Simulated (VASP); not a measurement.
# YS (I4mm) in VASP: a series of runs

The runs below take YS through single point, with r2SCAN.

Everything below comes from runs of VASP 6.6.1. Logs are shortened: lines on timing, memory, paths and dates and some standing lists are left out, and cuts for length are marked.

## 1. The cell of the first run

Symmetry: I4mm, No. 107, tetragonal system. Conventional cell: a = 3.880 Å, b = 3.880 Å, c = 5.487 Å, α = 90.00°, β = 90.00°, γ = 90.00°. Within 3.4 Å of Y (site symmetry 4mm) lie 6 S at 2.56 to 2.93 Å. S (site symmetry 4mm) has 6 Y at 2.56 to 2.93 Å within 3.4 Å.

## 2. Single point, r2SCAN

Contents of POSCAR:

```
YS
1.0
    0.0000000000      2.7436500000      2.7436500000
    2.7436500000      0.0000000000      2.7436500000
    2.7436500000      2.7436500000      0.0000000000
Y S
1 1
Direct
    0.5000000000      0.5000000000      0.5000000000
   -0.0341698103     -0.0341698103      0.0341698103
```

Contents of INCAR.step1:

```
SYSTEM = YS
ALGO     = Normal         ! electronic algorithm
EDIFF    = 1E-4           ! SCF threshold, eV
ENCUT    = 520            ! plane-wave cutoff, eV
GGA      = PE             ! functional
ISMEAR   = 0              ! smearing method
LASPH    = .True.         ! aspherical terms in the spheres
LCHARG   = .False.        ! write CHGCAR
LREAL    = .False.        ! projectors in reciprocal space
LWAVE    = .True.         ! write WAVECAR
NBANDS   = 16             ! bands
NELM     = 80             ! most SCF steps
PREC     = Accurate       ! precision mode
SIGMA    = 0.15           ! smearing width, eV
```

Contents of INCAR.step2:

```
SYSTEM = YS
ALGO     = Normal         ! electronic algorithm
EDIFF    = 1E-7           ! SCF threshold, eV
ENCUT    = 520            ! plane-wave cutoff, eV
ISIF     = 2              ! what is computed and relaxed
ISMEAR   = 0              ! smearing method
ISTART   = 1            
LASPH    = .True.         ! aspherical terms in the spheres
LCHARG   = .False.        ! write CHGCAR
LMIXTAU  = .True.       
LREAL    = .False.        ! projectors in reciprocal space
LWAVE    = .False.        ! write WAVECAR
METAGGA  = R2SCAN         ! meta-GGA
NBANDS   = 16             ! bands
NELM     = 80             ! most SCF steps
PREC     = Accurate       ! precision mode
SIGMA    = 0.15           ! smearing width, eV
```

Contents of KPOINTS:

```
k-points
0
Gamma
  16 16 16
  0 0 0
```

Potentials or basis: VASP PAW PBE potentials, release 64 (Y_sv, S).

Command:

```sh
cat potpaw_PBE.64/Y_sv/POTCAR potpaw_PBE.64/S/POTCAR > POTCAR
cp INCAR.step1 INCAR
mpirun -np 1 vasp_std > vasp.out
cp INCAR.step2 INCAR
mpirun -np 1 vasp_std > vasp.out
```

OUTCAR:

```text
SYSTEM = YS
   EDIFF = 1E-7
   ENCUT = 520
   ISIF = 2
   ISMEAR = 0
   ISTART = 1
   LASPH = .True.
   LREAL = .False.
   METAGGA = R2SCAN
   NELM = 80
   PREC = Accurate

 ion  position               nearest neighbor table
   1  0.500  0.500  0.500-   2 2.56   2 2.75   2 2.75   2 2.75   2 2.75   2 2.93
   2  0.966  0.966  0.034-   1 2.56   1 2.75   1 2.75   1 2.75   1 2.75   1 2.93

  LATTYP: Found a face centered cubic cell.
 ALAT       =     5.4873000000

  Lattice vectors:

 A1 = (   0.0000000000,   2.7436500000,   2.7436500000)
 A2 = (   2.7436500000,   0.0000000000,   2.7436500000)
 A3 = (   2.7436500000,   2.7436500000,   0.0000000000)

Analysis of symmetry for initial positions (statically):
=====================================================================
 Subroutine PRICEL returns:
 Original cell was already a primitive cell.

 Routine SETGRP: Setting up the symmetry group for a
 face centered cubic supercell.

 Subroutine GETGRP returns: Found  8 space group operations
 (whereof  8 operations were pure point group operations)
 out of a pool of 48 trial point group operations.

The static configuration has the point symmetry C_4v.

Analysis of symmetry for dynamics (positions and initial velocities):
=====================================================================
 Subroutine PRICEL returns:
 Original cell was already a primitive cell.

 Routine SETGRP: Setting up the symmetry group for a
 face centered cubic supercell.

 Subroutine GETGRP returns: Found  8 space group operations
 (whereof  8 operations were pure point group operations)
 out of a pool of 48 trial point group operations.

The dynamic configuration has the point symmetry C_4v.

 Subroutine INISYM returns: Found  8 space group operations
 (whereof  8 operations are pure point group operations),
 and found     1 'primitive' translations

----------------------------------------------------------------------------------------

                                     Primitive cell

  volume of cell :      41.3063

  direct lattice vectors                    reciprocal lattice vectors
     0.000000000  2.743650000  2.743650000    -0.182238988  0.182238988  0.182238988
     2.743650000  0.000000000  2.743650000     0.182238988 -0.182238988  0.182238988
     2.743650000  2.743650000  0.000000000     0.182238988  0.182238988 -0.182238988

  length of vectors
     3.880107040  3.880107040  3.880107040     0.315647187  0.315647187  0.315647187

  position of ions in fractional coordinates (direct lattice)
     0.500000000  0.500000000  0.500000000
     0.965830190  0.965830190  0.034169810

  ion indices of the primitive-cell ions
   primitive index   ion index
                 1           1
                 2           2

----------------------------------------------------------------------------------------

 KPOINTS: k-points

Automatic generation of k-mesh.
 Grid dimensions read from file:
 generate k-points for:   16   16   16

 Generating k-lattice:

  Cartesian coordinates                     Fractional coordinates (reciprocal lattice)
    -0.011389937  0.011389937  0.011389937     0.062500000  0.000000000  0.000000000
     0.011389937 -0.011389937  0.011389937     0.000000000  0.062500000  0.000000000
     0.011389937  0.011389937 -0.011389937     0.000000000  0.000000000  0.062500000

  Length of vectors
     0.019727949  0.019727949  0.019727949

  Shift w.r.t. Gamma in fractional coordinates (k-lattice)
     0.000000000  0.000000000  0.000000000

 Subroutine IBZKPT returns following result:
 ===========================================

 Found    349 irreducible k-points:

 Following reciprocal coordinates:
            Coordinates               Weight
  0.000000  0.000000  0.000000      1.000000
  0.062500  0.000000  0.000000      8.000000
  0.125000  0.000000  0.000000      8.000000
  0.187500  0.000000  0.000000      8.000000
  0.250000  0.000000  0.000000      8.000000
  0.312500  0.000000  0.000000      8.000000
[... 16 lines left out ...]
  0.000000  0.437500  0.062500     16.000000
  0.500000  0.062500  0.000000      8.000000
 [... further k-points ...]
   k-points           NKPTS =    349   k-points in BZ     NKDIM =    349   number of bands    NBANDS=     16
   number of dos      NEDOS =    301   number of ions     NIONS =      2
   total plane-waves  NPLWV =  27000
   dimension x,y,z NGX =    30 NGY =   30 NGZ =   30
   dimension x,y,z NGXF=    60 NGYF=   60 NGZF=   60
   ions per type =               1   1
   NGX,Y,Z   is equivalent  to a cutoff of  12.85, 12.85, 12.85 a.u.
   NGXF,Y,Z  is equivalent  to a cutoff of  25.71, 25.71, 25.71 a.u.
 SYSTEM =  YS
   PREC   = accura    normal or accurate (medium, high low for compatibility)
   ISTART =      1    job   : 0-new  1-cont  2-samecut
   ICHARG =      0    charge: 1-file 2-atom 10-const
   ISPIN  =      1    spin polarized calculation?
   LNONCOLLINEAR =      F non collinear calculations
[... 56 lines left out ...]
 cond. band min:       7.1109080338   @ k =  -0.4375   0.3125   0.1250
 fundamental gap:      0.0021335152
 Fermi energy:         7.1102832721

 k-point     1 :       0.0000    0.0000    0.0000
  band No.  band energies     occupation
      1     -37.9469      2.00000
      2     -17.2675      2.00000
      3     -17.2261      2.00000
      4     -17.2261      2.00000
      5      -8.9632      2.00000
      6       3.0279      2.00000
[... 8 lines left out ...]
     15      14.1366      0.00000
     16      19.8029      0.00000

 k-point     2 :       0.0625    0.0000    0.0000
  band No.  band energies     occupation
      1     -37.9457      2.00000
      2     -17.2776      2.00000
      3     -17.2362      2.00000
      4     -17.2273      2.00000
      5      -8.9173      2.00000
      6       2.7583      2.00000
[... 8 lines left out ...]
     15      14.3240      0.00000
     16      19.3986      0.00000

 k-point     3 :       0.1250    0.0000    0.0000
  band No.  band energies     occupation
      1     -37.9424      2.00000
      2     -17.3211      2.00000
      3     -17.2496      2.00000
      4     -17.2309      2.00000
      5      -8.7854      2.00000
      6       2.2496      2.00000
[... 8 lines left out ...]
     15      14.8315      0.00000
     16      18.5120      0.00000

 k-point     4 :       0.1875    0.0000    0.0000
  band No.  band energies     occupation
      1     -37.9373      2.00000
      2     -17.3959      2.00000
      3     -17.2579      2.00000
      4     -17.2363      2.00000
      5      -8.5847      2.00000
      6       1.6238      2.00000
[... 8 lines left out ...]
     15      15.4212      0.00000
     16      17.6299      0.00000

 k-point     5 :       0.2500    0.0000    0.0000
  band No.  band energies     occupation
      1     -37.9313      2.00000
      2     -17.4841      2.00000
      3     -17.2651      2.00000
      4     -17.2425      2.00000
      5      -8.3411      2.00000
      6       0.9814      2.00000
[... 8 lines left out ...]
     15      15.5306      0.00000
     16      16.8731      0.00000

 k-point     6 :       0.3125    0.0000    0.0000
  band No.  band energies     occupation
      1     -37.9254      2.00000
      2     -17.5701      2.00000
      3     -17.2716      2.00000
      4     -17.2488      2.00000
      5      -8.0880      2.00000
      6       0.3981      2.00000
[... 8 lines left out ...]
     15      15.4340      0.00000
     16      15.8101      0.00000
[... 267 lines left out ...]
 k-point    21 :       0.0000    0.3750    0.0625
  band No.  band energies     occupation
      1     -37.9212      2.00000
      2     -17.6134      2.00000
      3     -17.2844      2.00000
      4     -17.2568      2.00000
      5      -7.9408      2.00000
      6       0.0910      2.00000
[... 8 lines left out ...]
     15      14.9371      0.00000
     16      15.2826      0.00000

 k-point    22 :       0.4375    0.0625    0.0000
  band No.  band energies     occupation
      1     -37.9172      2.00000
      2     -17.6708      2.00000
      3     -17.2839      2.00000
      4     -17.2635      2.00000
      5      -7.7644      2.00000
      6      -0.2412      2.00000
[... 8 lines left out ...]
     15      14.4128      0.00000
     16      14.4329      0.00000

 k-point    23 :       0.0000    0.4375    0.0625
  band No.  band energies     occupation
      1     -37.9173      2.00000
      2     -17.6678      2.00000
      3     -17.2869      2.00000
      4     -17.2625      2.00000
      5      -7.7665      2.00000
      6      -0.2445      2.00000
[... 8 lines left out ...]
     15      14.3213      0.00000
     16      14.5132      0.00000

 k-point    24 :       0.5000    0.0625    0.0000
  band No.  band energies     occupation
      1     -37.9153      2.00000
      2     -17.6952      2.00000
      3     -17.2903      2.00000
      4     -17.2625      2.00000
      5      -7.6777      2.00000
      6      -0.4053      2.00000
[... 8 lines left out ...]
     15      14.1677      0.00000
     16      14.3171      0.00000

 [... further k-points ...]

------------------------ aborting loop because EDIFF is reached ----------------------------------------

  FORCE on cell =-STRESS in cart. coord.  units (eV):
  Direction    XX          YY          ZZ          XY          YZ          ZX
  --------------------------------------------------------------------------------------
  -------------------------------------------------------------------------------------
  Total        0.4844110      0.4844110      1.9341323      0.0000000      0.0000000      0.0000000
  in kB       18.7892059     18.7892059     75.0206189      0.0000000      0.0000000      0.0000000
  external PRESSURE =      37.5330102 kB  Pullay stress =       0.0000000 kB

 VOLUME and BASIS-vectors are now :
 -----------------------------------------------------------------------------
  energy-cutoff  :      520.00
  volume of cell :       41.31
      direct lattice vectors                 reciprocal lattice vectors
     0.000000000  2.743650000  2.743650000    -0.182238988  0.182238988  0.182238988
     2.743650000  0.000000000  2.743650000     0.182238988 -0.182238988  0.182238988
     2.743650000  2.743650000  0.000000000     0.182238988  0.182238988 -0.182238988

 POSITION                                       TOTAL-FORCE (eV/Angst)
 -----------------------------------------------------------------------------------
      2.74365      2.74365      2.74365         0.000000      0.000000     -1.577164
      2.74365      2.74365      5.29980         0.000000      0.000000      1.577164
 -----------------------------------------------------------------------------------
    total drift:                               -0.000000     -0.000000      0.001045

  FREE ENERGIE OF THE ION-ELECTRON SYSTEM (eV)
  ---------------------------------------------------
  free  energy   TOTEN  =       -32.6920863771 eV

  energy  without entropy=      -32.6826253290  energy(sigma->0) =      -32.68735585
```

It took 9 min on 1 thread of Intel Xeon 6975P-C (Granite Rapids), shared host; peak memory 0.38 GiB.

What came out:

- Free energy: -32.6921 eV
- Pressure: 3.8 GPa
- Largest force: 1.577 eV/Å
- Band gap on the k mesh: zero (an odd number of electrons rules out a gap without spin polarisation)

Forces in eV/Å, atoms in the order of the input:
```
Y    0.000  0.000 -1.577
S    0.000  0.000  1.577
```

Stress tensor (GPa, compression positive):
```
1.88 0.00 0.00
0.00 1.88 0.00
0.00 0.00 7.50
```

Caveat: the cell differs from its parent crystal (all S atoms moved +0.188 Å, as atom 2 towards its neighbour atom 1 (Y) at 2.744 Å); the stress differs along the axes, from 2 to 8 GPa; the PAW data sets were made with another functional, which shifts forces and pressure a little.

## 3. Single point, r2SCAN

Changes to POSCAR since step 2:

```diff
@@ -9,2 +9,2 @@
     0.5000000000      0.5000000000      0.5000000000
-   -0.0341698103     -0.0341698103      0.0341698103
+   -0.0797295573     -0.0797295573      0.0797295573
```

Contents of INCAR.step1:

```
SYSTEM = YS
PREC     = Accurate       ! precision mode
ENCUT    = 520            ! plane-wave cutoff, eV
ISMEAR   = 0              ! smearing method
SIGMA    = 0.15           ! smearing width, eV
LREAL    = .FALSE.        ! projectors in reciprocal space
LASPH    = .TRUE.         ! aspherical terms in the spheres
NELM     = 60             ! most SCF steps
NBANDS   = 16             ! bands
GGA      = PE             ! functional
ALGO     = Normal         ! electronic algorithm
EDIFF    = 1E-4           ! SCF threshold, eV
LWAVE    = .TRUE.         ! write WAVECAR
LCHARG   = .FALSE.        ! write CHGCAR
```

Contents of INCAR.step2:

```
SYSTEM = YS
PREC     = Accurate       ! precision mode
ENCUT    = 520            ! plane-wave cutoff, eV
EDIFF    = 1E-6           ! SCF threshold, eV
ISMEAR   = 0              ! smearing method
SIGMA    = 0.15           ! smearing width, eV
LREAL    = .FALSE.        ! projectors in reciprocal space
LASPH    = .TRUE.         ! aspherical terms in the spheres
NELM     = 60             ! most SCF steps
ALGO     = Normal         ! electronic algorithm
ISIF     = 2              ! what is computed and relaxed
LWAVE    = .FALSE.        ! write WAVECAR
LCHARG   = .FALSE.        ! write CHGCAR
METAGGA  = R2SCAN         ! meta-GGA
LMIXTAU  = .TRUE.       
NBANDS   = 16             ! bands
ISTART   = 1
```

Contents of KPOINTS:

```
regular mesh
0
G
  16 16 16
  0 0 0
```

Potentials or basis: VASP PAW PBE potentials, release 64 (Y_sv, S).

Command:

```sh
cat potpaw_PBE.64/Y_sv/POTCAR potpaw_PBE.64/S/POTCAR > POTCAR
cp INCAR.step1 INCAR
mpirun -np 1 vasp_std > vasp.out
cp INCAR.step2 INCAR
mpirun -np 1 vasp_std > vasp.out
```

Wall time 7.6 min (1 thread of Intel Xeon 6975P-C (Granite Rapids), shared host); peak memory 0.38 GiB.

It converged, with:

```
Free energy            : -31.9325 eV
Pressure               : 11.8 GPa
Largest force          : 4.839 eV/Å
Band gap on the k mesh : zero (an odd number of electrons rules out a gap without spin polarisation)
```

Forces on the atoms (eV/Å):
```
Y    0.000  0.000 -4.839
S    0.000  0.000  4.839
```

Stress tensor (GPa, compression positive):
```
 1.26  0.00  0.00
 0.00  1.26  0.00
 0.00  0.00 32.92
```

Levels at points of the mesh, in eV from the Fermi level:
| k point | band 7 | band 8 | band 9 | band 10 | band 11 | band 12 |
| --- | --- | --- | --- | --- | --- | --- |
| (0.00, 0.00, 0.00) | -4.49 | -4.44 | 0.16 | 0.81 | 0.81 | 0.99 |
| (0.50, 0.00, 0.00) | -5.62 | -5.49 | 1.46 | 2.49 | 2.86 | 3.38 |
| (0.50, 0.50, 0.00) | -4.56 | -4.56 | -2.25 | 2.22 | 2.45 | 3.83 |
| (0.00, 0.50, 0.50) | -5.57 | -4.55 | -1.01 | 2.43 | 3.22 | 3.93 |

Caveat: the cell differs from its parent crystal (all S atoms moved +0.438 Å, as atom 2 towards its neighbour atom 1 (Y) at 2.744 Å); the stress differs along the axes, from 1 to 33 GPa; the PAW data sets were made with another functional, which shifts forces and pressure a little.

## 4. Single point, r2SCAN

Changes to POSCAR since step 3:

```diff
@@ -9,2 +9,2 @@
     0.5000000000      0.5000000000      0.5000000000
-   -0.0797295573     -0.0797295573      0.0797295573
+   -0.0569496838     -0.0569496838      0.0569496838
```

Contents of INCAR.step1:

```
SYSTEM = YS
PREC = Accurate
ENCUT = 520
ISMEAR = 0
SIGMA = 0.15
LREAL = .False.
LASPH = .True.
NELM = 80
NBANDS = 16
GGA = PE
ALGO = Normal
EDIFF = 1E-4
LWAVE = .True.
LCHARG = .False.
```

Contents of INCAR.step2:

```
SYSTEM = YS
PREC = Accurate
ENCUT = 520
EDIFF = 1E-7
ISMEAR = 0
SIGMA = 0.15
LREAL = .False.
LASPH = .True.
NELM = 80
ALGO = Normal
ISIF = 2
LWAVE = .False.
LCHARG = .False.
METAGGA = R2SCAN
LMIXTAU = .True.
NBANDS = 16
ISTART = 1
```

Contents of KPOINTS:

```
regular mesh
0
Gamma
  16 16 16
  0 0 0
```

Command:

```sh
cat potpaw_PBE.64/Y_sv/POTCAR potpaw_PBE.64/S/POTCAR > POTCAR
cp INCAR.step1 INCAR
mpirun -np 1 vasp_std > vasp.out
cp INCAR.step2 INCAR
mpirun -np 1 vasp_std > vasp.out
```

It took 10 min on 1 thread of Intel Xeon 6975P-C (Granite Rapids), shared host; peak memory 0.38 GiB.

Results (log left out):

```yaml
Free_energy: -32.4139 eV
Pressure: 6.8 GPa
Largest_force: 2.945 eV/Å
Band_gap_on_the_k_mesh: zero (an odd number of electrons rules out a gap without spin polarisation)
```

Forces on the atoms (eV/Å):
```
Y    0.000  0.000 -2.945
S    0.000  0.000  2.945
```

Stress tensor (GPa, compression positive):
```
 1.56  0.00  0.00
 0.00  1.56  0.00
 0.00  0.00 17.33
```

Levels at points of the mesh, in eV from the Fermi level:
```csv
k point,band 6,band 7,band 8,band 9,band 10,band 11,band 12,band 13
"(0.00, 0.00, 0.00)",-4.26,-4.24,-4.24,0.00,0.36,0.36,0.85,1.44
"(0.50, 0.00, 0.00)",-7.52,-5.68,-5.62,1.73,2.62,2.89,3.19,5.09
"(0.50, 0.50, 0.00)",-5.84,-4.60,-4.60,-2.32,2.22,2.92,3.90,3.90
"(0.00, 0.50, 0.50)",-6.03,-5.21,-4.61,-1.59,2.24,3.39,3.97,4.03
```

Caveat: the cell differs from its parent crystal (all S atoms moved +0.312 Å, as atom 2 towards its neighbour atom 1 (Y) at 2.744 Å); the stress differs along the axes, from 2 to 17 GPa; the PAW data sets were made with another functional, which shifts forces and pressure a little.

## 5. Overview

```csv
cell,gap on the mesh (eV),pressure (GPa),largest force (eV/Å)
"as given, atomic positions A",none,3.8,1.58
"as given, atomic positions B",none,11.8,4.84
"as given, atomic positions C",none,6.8,2.95
```

Alike in all rows: task single point; level r2SCAN; potentials or basis VASP PAW PBE potentials, release 64 (Y_sv, S); no spin polarisation; k mesh 16 × 16 × 16; cutoff (eV) 520; smearing gaussian 0.15 eV.

Caveats: the PAW data sets were made with another functional, which shifts forces and pressure a little; the stress differs along the axes, from 2 to 8 GPa (at least some runs); the stress differs along the axes, from 1 to 33 GPa (at least some runs); the stress differs along the axes, from 2 to 17 GPa (at least some runs).

Total energies depend on the potentials used, so only differences within one code and one set of settings carry meaning.
